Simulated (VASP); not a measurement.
# Ni, electric field gradients: which settings are enough?

Ni, P6_3/mmc (no. 194), 2 atoms in the cell. PBE, electric field gradients; PAW potentials Ni (PBE set). VASP 6.6.1.

Wanted: Vzz within 0.5 V/Å²; asymmetry within 0.1.

POSCAR:
```
Ni
1.0
    2.4480228978      0.0000000000      0.0000000000
   -1.2240114489      2.1200500186      0.0000000000
    0.0000000000      0.0000000000      4.0728075700
Ni
2
Direct
    0.6666666667      0.3333333333      0.7500000000
    0.3333333333      0.6666666667      0.2500000000
```

The series start from ENCUT (eV): 400; k mesh: 18 × 18 × 10; EDIFF (eV): 1e-7; SIGMA (eV): 0.1; ALGO: Normal. Each series keeps the choices made before it, and each single choice may use up half of a tolerance.

## ENCUT (eV)

| ENCUT (eV) | Vzz, largest deviation (V/Å²) | Asymmetry, largest deviation | SCF iterations | Time (s) |
|---|---|---|---|---|
| 300 | 0.02 | 0.01 | 16 | 36 |
| 350 | 0.02 | 0.00 | 16 | 28 |
| 400 | 0.00 | 0.00 | 16 | 46 |
| 500 | 0.00 | 0.00 | 16 | 61 |
| 550 | 0.00 | 0.00 | 16 | 72 |
| 700 (reference) | 0.00 | 0.00 | 16 | 101 |

Chosen: 300, the loosest value from which every tighter one stays within half of the tolerance.

## k mesh

| k mesh | Vzz, largest deviation (V/Å²) | Asymmetry, largest deviation | SCF iterations | Time (s) |
|---|---|---|---|---|
| 8 × 8 × 4 | 8.98 | 0.00 | 16 | 7.6 |
| 10 × 10 × 5 | 1.39 | 0.00 | 17 | 8.2 |
| 12 × 12 × 6 | 1.20 | 0.00 | 15 | 9.8 |
| 15 × 15 × 8 | 1.30 | 0.00 | 15 | 21 |
| 18 × 18 × 10 | 0.43 | 0.00 | 16 | 36 |
| 22 × 22 × 12 | 0.69 | 0.00 | 16 | 52 |
| 25 × 25 × 13 (reference) | 0.00 | 0.00 | 15 | 51 |

Chosen: 25 × 25 × 13; the next looser run is off by more than half of the tolerance, so convergence isn't shown beyond this value.

## EDIFF (eV)

| EDIFF (eV) | Vzz, largest deviation (V/Å²) | Asymmetry, largest deviation | SCF iterations | Time (s) |
|---|---|---|---|---|
| 0.0001 | 0.09 | 0.00 | 11 | 33 |
| 1e-5 | 0.02 | 0.00 | 13 | 35 |
| 1e-6 | 0.02 | 0.00 | 13 | 46 |
| 1e-7 | 0.00 | 0.00 | 15 | 51 |
| 1e-8 (reference) | 0.00 | 0.00 | 17 | 64 |

Chosen: 0.0001.

## SIGMA (eV)

| SIGMA (eV) | Vzz, largest deviation (V/Å²) | Asymmetry, largest deviation | SCF iterations | Time (s) |
|---|---|---|---|---|
| 0.3 | 1.49 | 0.00 | 11 | 56 |
| 0.2 | 0.02 | 0.00 | 11 | 52 |
| 0.1 | 0.17 | 0.00 | 11 | 33 |
| 0.05 (reference) | 0.00 | 0.00 | 11 | 50 |

Chosen: 0.2.

These runs use the 25 × 25 × 13 mesh.

## ALGO

| ALGO | Vzz, largest deviation (V/Å²) | Asymmetry, largest deviation | SCF iterations | Time (s) |
|---|---|---|---|---|
| Normal | 0.00 | 0.00 | 11 | 52 |
| Fast | 0.05 | 0.00 | 11 | 50 |
| All | 0.02 | 0.00 | 15 | 57 |

Chosen: Normal; no other choice that stays within half of the tolerance saves 30 % of the time.

## All choices together

| Input | Vzz, largest deviation (V/Å²) | Asymmetry, largest deviation | Time (s) |
|---|---|---|---|
| defaults, on a 15 × 15 × 8 mesh (naive) | 2.33 | 0.01 | 10 |
| chosen settings | 0.10 | 0.01 | 52 |
| reference settings throughout | 0.00 | 0.00 | 231 |

The chosen settings stay within the tolerance of the reference run, but the reference itself isn't shown to be converged in: k mesh.

Values of the reference run: Vzz: -5.291, -5.291 V/A^2; Asymmetry: 0, 0.

## The input

INCAR:
```
SYSTEM = Ni
GGA      = PE             ! functional
PREC     = Accurate       ! precision mode
ENCUT    = 300            ! plane-wave cutoff, eV
EDIFF    = 1E-4           ! SCF threshold, eV
LREAL    = .False.        ! projectors in reciprocal space
LASPH    = .True.         ! aspherical terms in the spheres
ALGO     = Normal         ! electronic algorithm
NELM     = 120            ! most SCF steps
LWAVE    = .False.        ! write WAVECAR
LCHARG   = .False.        ! write CHGCAR
ISMEAR   = 1              ! smearing method
SIGMA    = 0.2            ! smearing width, eV
ISPIN    = 2              ! spin polarisation
MAGMOM   = 1 1            ! initial moments
LORBIT   = 11             ! projections on sites
LMAXMIX  = 4              ! l up to which the mixer works
LEFG     = .True.       
QUAD_EFG = 162          
KPAR     = 2             
```

KPOINTS:
```
Automatic mesh
0
Gamma
  25 25 13
  0 0 0
```

Commands:
```
cat potpaw_PBE.64/Ni/POTCAR > POTCAR
mpirun -np 2 vasp_std > vasp.out
```

The chosen input took VASP 6.6.1 52 s on 2 cores (Intel Xeon Platinum 8488C (Sapphire Rapids)), a shared host.

## An input that fails: one k point for a small cell

It runs to its end, but against the unchanged starting input it is off by 32.05 V/Å² in the Vzz, 0.00 in the asymmetry.

k mesh: 18 × 18 × 10 becomes 1 × 1 × 1.

Changes against the starting input:
```
- KPAR = 2
```
